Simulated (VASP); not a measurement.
# Si8BMo4 (a cell with a defect) in VASP: single point with PBE

Aim: the single point of Si8BMo4 (a cell with a defect) with PBE.

All numbers are computed with VASP 6.6.1; they aren't measurements. Logs are shortened: lines on timing, memory, paths and dates and some standing lists are left out, and cuts for length are marked.

**1. The cell of the first run**

The cell holds a defect, 13 atoms: a = 4.549 Å, b = 4.549 Å, c = 7.873 Å, α = 90.00°, β = 90.00°, γ = 90.00°.

**2. Single point, PBE**

Contents of INCAR:

```
PREC = Accurate
ENCUT = 520
EDIFF = 1E-6
ISMEAR = 1
SIGMA = 0.1
LREAL = F
LASPH = T
NELM = 100
ALGO = Normal
ISIF = 2
LWAVE = F
LCHARG = F
GGA = PE
NBANDS = 58
```

Contents of KPOINTS:

```
regular mesh
0
Gamma
  4 4 3
```

Contents of POSCAR:

```
Si8BMo4
1.0
    3.2169367600      3.2169367600      0.0000000000
   -3.2169367600      3.2169367600      0.0000000000
    0.0000000000      0.0000000000      7.8733419900
Si Mo B
8 4 1
Direct
    0.0054346732      0.0064629806      0.6683737359
    0.0096776848      0.5022130121      0.1654382601
    0.4780585118     -0.0645499167      0.1319856297
    0.5028735784      0.5100204394      0.6754521786
    0.0109612040      0.0001499874      0.3343384554
    0.0056500955      0.4956740275      0.8313125491
    0.5026583115     -0.0065257733      0.8232460889
    0.4771907608      0.5664567369      0.3639958741
    0.0019464169     -0.0062380772     -0.0079428787
    0.0016050984      0.5090434230      0.5068358526
    0.4970312192      0.0310668215      0.5028738755
    0.4991840436      0.4685129402     -0.0012369588
    0.6427833850      0.2469512332      0.2519881649
```

Potentials or basis: VASP PAW PBE potentials, release 64 (Si, Mo_sv, B).

The run is started by

```sh
cat potpaw_PBE.64/Si/POTCAR potpaw_PBE.64/Mo_sv/POTCAR potpaw_PBE.64/B/POTCAR > POTCAR
mpirun -np 1 vasp_std > vasp.out
```

OUTCAR:

```text
PREC = Accurate
   ENCUT = 520
   EDIFF = 1E-6
   ISMEAR = 1
   LREAL = F
   LASPH = T
   NELM = 100
   ISIF = 2
   GGA = PE

 ion  position               nearest neighbor table
   1  0.005  0.006  0.668-   9 2.55   6 2.57   7 2.57  11 2.59   7 2.59  10 2.60  10 2.62   5 2.63
                             6 2.65  11 2.66
   2  0.010  0.502  0.165-  13 2.14  12 2.59   9 2.62   5 2.63   6 2.63   5 2.64   8 2.66  12 2.67
                             9 2.69  10 2.69   8 2.90   3 2.91   3 3.13
   3  0.478  0.935  0.132-  13 1.86  12 2.37   9 2.44   7 2.45   8 2.48   9 2.64  12 2.64   5 2.67
                             2 2.91   5 2.92  11 2.95   2 3.13
   4  0.503  0.510  0.675-   8 2.47   7 2.49  12 2.55  11 2.57   6 2.57   6 2.60   7 2.62  10 2.63
                            10 2.64  11 2.73
   5  0.011  0.000  0.334-  13 2.12  11 2.58  10 2.62   2 2.63   1 2.63   2 2.64   3 2.67  10 2.68
                            11 2.69   9 2.70   8 2.91   3 2.92   8 3.14
   6  0.006  0.496  0.831-  10 2.56   1 2.57   4 2.57   9 2.60   4 2.60  12 2.61   9 2.61   2 2.63
                             1 2.65  12 2.66
   7  0.503  0.993  0.823-   3 2.45   4 2.49  11 2.53  12 2.57   1 2.57   1 2.59   4 2.62   9 2.63
                             9 2.64  12 2.76
   8  0.477  0.566  0.364-  13 1.86  11 2.38  10 2.45   4 2.47   3 2.48  10 2.65   2 2.66  11 2.67
                             2 2.90   5 2.91  12 2.91   5 3.14
   9  0.002  0.994  0.992-   3 2.44   1 2.55   6 2.60   6 2.61   2 2.62   7 2.63   7 2.64   3 2.64
                             2 2.69   5 2.70  12 3.13  12 3.15  12 3.29  12 3.31
  10  0.002  0.509  0.507-   8 2.45   6 2.56   1 2.60   5 2.62   1 2.62   4 2.63   4 2.64   8 2.65
                             5 2.68   2 2.69  11 3.13  11 3.16  11 3.27  11 3.30
  11  0.497  0.031  0.503-  13 2.30   8 2.38   7 2.53   4 2.57   5 2.58   1 2.59   1 2.66   8 2.67
                             5 2.69   4 2.73   3 2.95  10 3.13  10 3.16  10 3.27  10 3.30
  12  0.499  0.469  0.999-  13 2.33   3 2.37   4 2.55   7 2.57   2 2.59   6 2.61   3 2.64   6 2.66
                             2 2.67   7 2.76   8 2.91   9 3.13   9 3.15   9 3.29   9 3.31
  13  0.643  0.247  0.252-   8 1.86   3 1.86   5 2.12   2 2.14  11 2.30  12 2.33

  LATTYP: Found a simple tetragonal cell.
 ALAT       =     4.5494355953
 C/A-ratio  =     1.7306195076

  Lattice vectors:

 A1 = (   3.2169367600,   3.2169367600,   0.0000000000)
 A2 = (  -3.2169367600,   3.2169367600,   0.0000000000)
 A3 = (   0.0000000000,   0.0000000000,   7.8733419900)

Analysis of symmetry for initial positions (statically):
=====================================================================
 Subroutine PRICEL returns:
 Original cell was already a primitive cell.

 Routine SETGRP: Setting up the symmetry group for a
 simple tetragonal supercell.

 Subroutine GETGRP returns: Found  1 space group operations
 (whereof  1 operations were pure point group operations)
 out of a pool of 16 trial point group operations.

The static configuration has the point symmetry C_1 .

Analysis of symmetry for dynamics (positions and initial velocities):
=====================================================================
 Subroutine PRICEL returns:
 Original cell was already a primitive cell.

 Routine SETGRP: Setting up the symmetry group for a
 simple tetragonal supercell.

 Subroutine GETGRP returns: Found  1 space group operations
 (whereof  1 operations were pure point group operations)
 out of a pool of 16 trial point group operations.

The dynamic configuration has the point symmetry C_1 .

 Subroutine INISYM returns: Found  1 space group operations
 (whereof  1 operations are pure point group operations),
 and found     1 'primitive' translations

----------------------------------------------------------------------------------------

                                     Primitive cell

  volume of cell :     162.9574

  direct lattice vectors                    reciprocal lattice vectors
     3.216936760  3.216936760  0.000000000     0.155427364  0.155427364  0.000000000
    -3.216936760  3.216936760  0.000000000    -0.155427364  0.155427364  0.000000000
     0.000000000  0.000000000  7.873341990     0.000000000  0.000000000  0.127010868

  length of vectors
     4.549435595  4.549435595  7.873341990     0.219807486  0.219807486  0.127010868

  position of ions in fractional coordinates (direct lattice)
     0.005434673  0.006462981  0.668373736
     0.009677685  0.502213012  0.165438260
     0.478058512  0.935450083  0.131985630
     0.502873578  0.510020439  0.675452179
     0.010961204  0.000149987  0.334338455
[... 44 lines left out ...]
     0.000000000  0.000000000  0.000000000

 Subroutine IBZKPT returns following result:
 ===========================================

 Found     26 irreducible k-points:

 Following reciprocal coordinates:
            Coordinates               Weight
  0.000000  0.000000  0.000000      1.000000
  0.250000  0.000000  0.000000      2.000000
  0.000000  0.250000  0.000000      2.000000
  0.500000  0.000000  0.000000      1.000000
  0.000000  0.500000  0.000000      1.000000
  0.250000  0.250000  0.000000      2.000000
[... 16 lines left out ...]
 -0.250000  0.500000  0.333333      2.000000
  0.500000 -0.250000  0.333333      2.000000
 [... further k-points ...]
   k-points           NKPTS =     26   k-points in BZ     NKDIM =     26   number of bands    NBANDS=     58
   number of dos      NEDOS =    301   number of ions     NIONS =     13
   total plane-waves  NPLWV =  77760
   dimension x,y,z NGX =    36 NGY =   36 NGZ =   60
   dimension x,y,z NGXF=    72 NGYF=   72 NGZF=  120
   ions per type =               8   4   1
   NGX,Y,Z   is equivalent  to a cutoff of  13.16, 13.16, 12.67 a.u.
   NGXF,Y,Z  is equivalent  to a cutoff of  26.31, 26.31, 25.34 a.u.
 SYSTEM =  unknown system
   PREC   = accura    normal or accurate (medium, high low for compatibility)
   ISTART =      0    job   : 0-new  1-cont  2-samecut
   ICHARG =      2    charge: 1-file 2-atom 10-const
   ISPIN  =      1    spin polarized calculation?
   LNONCOLLINEAR =      F non collinear calculations
   LSORBIT =      F    spin-orbit coupling
   LASPH  =      T    aspherical Exc in radial PAW
   ENCUT  =  520.0 eV  38.22 Ry    6.18 a.u.   8.46  8.46 14.64*2*pi/ulx,y,z
   NELM   =    100;   NELMIN=  2; NELMDL= -5     # of ELM steps
   EDIFF  = 0.1E-05   stopping-criterion for ELM
   LREAL  =      F    real-space projection
   EDIFFG = 0.1E-04   stopping-criterion for IOM
   NSW    =      0    number of steps for IOM
   IBRION =     -1    ionic relax: 0-MD 1-quasi-New 2-CG
   NFREE  =      0    steps in history (QN), initial steepest desc. (CG)
   ISIF   =      2    stress and relaxation
   ISYM   =      2    0-nonsym 1-usesym 2-fastsym
   POTIM  = 0.5000    time-step for ionic-motion
   TEBEG  =    0.0;   TEEND  =   0.0 temperature during run
   PSTRESS=    0.0 pullay stress
   NELECT =      91.0000    total number of electrons
   NUPDOWN=      -1.0000    fix difference up-down
   EMIN   =  10.00;   EMAX   =-10.00  energy-range for DOS
   EFERMI =   0.00;   METHOD = LEGACY
   ISMEAR =     1;   SIGMA  =   0.10  broadening in eV -4-tet -1-fermi 0-gaus
   EFERMI_NEDOS =   21; number of points for ismear=-14 and -15
   IALGO  =     38    algorithm
   IMIX   =      4    mixing-type and parameters
     AMIX     =   0.40;   BMIX     =  1.00
     AMIX_MAG =   1.60;   BMIX_MAG =  1.00
  volume/ion in A,a.u.               =      12.54        84.59
  Fermi-wavevector in a.u.,A,eV,Ry     =   1.348126  2.547589 24.727833  1.817444
  Thomas-Fermi vector in A             =   2.475821
   LORBIT       =      0    0 simple, 1 ext, 2 COOP (PROOUT), +10 PAW based schemes
   GGA     = PE    functional components
   LHFCALC =     F    Hartree Fock is set to
   AEXX    =    0.0000 exact exchange contribution
   IVDW    =     0    specifies the selected vdW correction
   LEPSILON=     F    determine dielectric tensor
   LRPA    =     F    only Hartree local field effects (RPA)
 non-spin polarized calculation
 Methfessel and Paxton  Order N= 1 SIGMA  =   0.10
  energy-cutoff  :      520.00
  volume of cell :      162.96
 maximum number of plane-waves:      4399
 NGX is ok and might be reduce to    36
   NGX = 17   NGY = 17   NGZ = 29

 number of electron      91.0000000 magnetization

 Free energy of the ion-electron system (eV)
  ---------------------------------------------------
  ext. energy  EPLUGINS =         0.00000000
  ---------------------------------------------------
  free energy    TOTEN  =       -95.58504221 eV

  energy without entropy =      -95.58817822  energy(sigma->0) =      -95.58608755

 E-fermi :  12.9314     XC(G=0): -12.5387

 val. band max:       12.9005716557   @ k =   0.0000  -0.2500   0.3333
 cond. band min:      12.9785042328   @ k =   0.5000   0.0000   0.3333
 fundamental gap:      0.0779325771
 Fermi energy:        12.9314409725

 k-point     1 :       0.0000    0.0000    0.0000
  band No.  band energies     occupation
      1     -48.2639      2.00000
      2     -48.2435      2.00000
      3     -48.1339      2.00000
      4     -48.1302      2.00000
      5     -22.5787      2.00000
      6     -22.5592      2.00000
[... 1429 lines left out ...]
     56      15.9961      0.00000
     57      16.2305      0.00000

 [... further k-points ...]

 [bands above 57 left out]

------------------------ aborting loop because EDIFF is reached ----------------------------------------

  FORCE on cell =-STRESS in cart. coord.  units (eV):
  Direction    XX          YY          ZZ          XY          YZ          ZX
  --------------------------------------------------------------------------------------
  -------------------------------------------------------------------------------------
  Total       13.3849612     13.0525250     15.4092943     -2.1071032      3.9332948     -4.2824377
  in kB      131.5992884    128.3308162    151.5022822    -20.7167785     38.6716693    -42.1043997
  external PRESSURE =     137.1441289 kB  Pullay stress =       0.0000000 kB

 VOLUME and BASIS-vectors are now :
 -----------------------------------------------------------------------------
  energy-cutoff  :      520.00
  volume of cell :      162.96
      direct lattice vectors                 reciprocal lattice vectors
     3.216936760  3.216936760  0.000000000     0.155427364  0.155427364  0.000000000
    -3.216936760  3.216936760  0.000000000    -0.155427364  0.155427364  0.000000000
     0.000000000  0.000000000  7.873341990     0.000000000  0.000000000  0.127010868

 POSITION                                       TOTAL-FORCE (eV/Angst)
 -----------------------------------------------------------------------------------
     -0.00331      0.03827      5.26233        -0.053187     -0.079197     -0.014594
     -1.58445      1.64672      1.30255        -0.143255      0.119998     -0.049232
     -1.47140      4.54717      1.03917        -0.630378     -0.237391      0.426630
     -0.02299      3.25842      5.31807        -0.083375     -0.137764     -0.021163
      0.03478      0.03574      2.63236         0.172597     -0.171523      0.035975
     -1.57638      1.61273      6.54521        -0.066599     -0.051571      0.000396
     -1.57892      4.81296      6.48170        -0.107382     -0.096183      0.039347
     -0.28716      3.35735      2.86586        -0.262906     -0.624080     -0.319184
     -3.19061      3.20313      7.81080        -0.118825     -0.109879      0.032782
     -1.63240      1.64272      3.99049        -0.096030     -0.161793     -0.012265
      1.49898      1.69886      3.95930        -0.051296     -0.269012     -0.158307
      0.09867      3.11302      7.86360        -0.268418     -0.054544      0.078626
      1.27337      2.86222      1.98399         1.709053      1.872940     -0.039011
 -----------------------------------------------------------------------------------
    total drift:                               -0.000080      0.000018     -0.000065

  FREE ENERGIE OF THE ION-ELECTRON SYSTEM (eV)
  ---------------------------------------------------
  free  energy   TOTEN  =       -95.5850422090 eV

  energy  without entropy=      -95.5881782175  energy(sigma->0) =      -95.58608755
```

Wall time 4.1 min (1 thread of Intel Xeon Platinum 8488C (Sapphire Rapids), shared host); peak memory 0.37 GiB.

What came out:

| Item | Value |
| --- | --- |
| Free energy | -95.5850 eV |
| Pressure | 13.7 GPa |
| Largest force | 2.536 eV/Å |
| Band gap on the k mesh | zero (an odd number of electrons rules out a gap without spin polarisation) |

Forces in eV/Å, atoms in the order of the input:
```
Si  -0.053 -0.079 -0.015
Si  -0.143  0.120 -0.049
Si  -0.630 -0.237  0.427
Si  -0.083 -0.138 -0.021
Si   0.173 -0.172  0.036
Si  -0.067 -0.052  0.000
Si  -0.107 -0.096  0.039
Si  -0.263 -0.624 -0.319
Mo  -0.119 -0.110  0.033
Mo  -0.096 -0.162 -0.012
Mo  -0.051 -0.269 -0.158
Mo  -0.268 -0.055  0.079
B    1.709  1.873 -0.039
```

Stress tensor (GPa, compression positive):
```
13.16 -2.07 -4.21
-2.07 12.83  3.87
-4.21  3.87 15.15
```

Caveat: an odd number of electrons without spin polarisation forces a metal; a magnetic or distorted state may lie lower.

The gap in the log of VASP goes by the Fermi energy; the results here count the filled bands.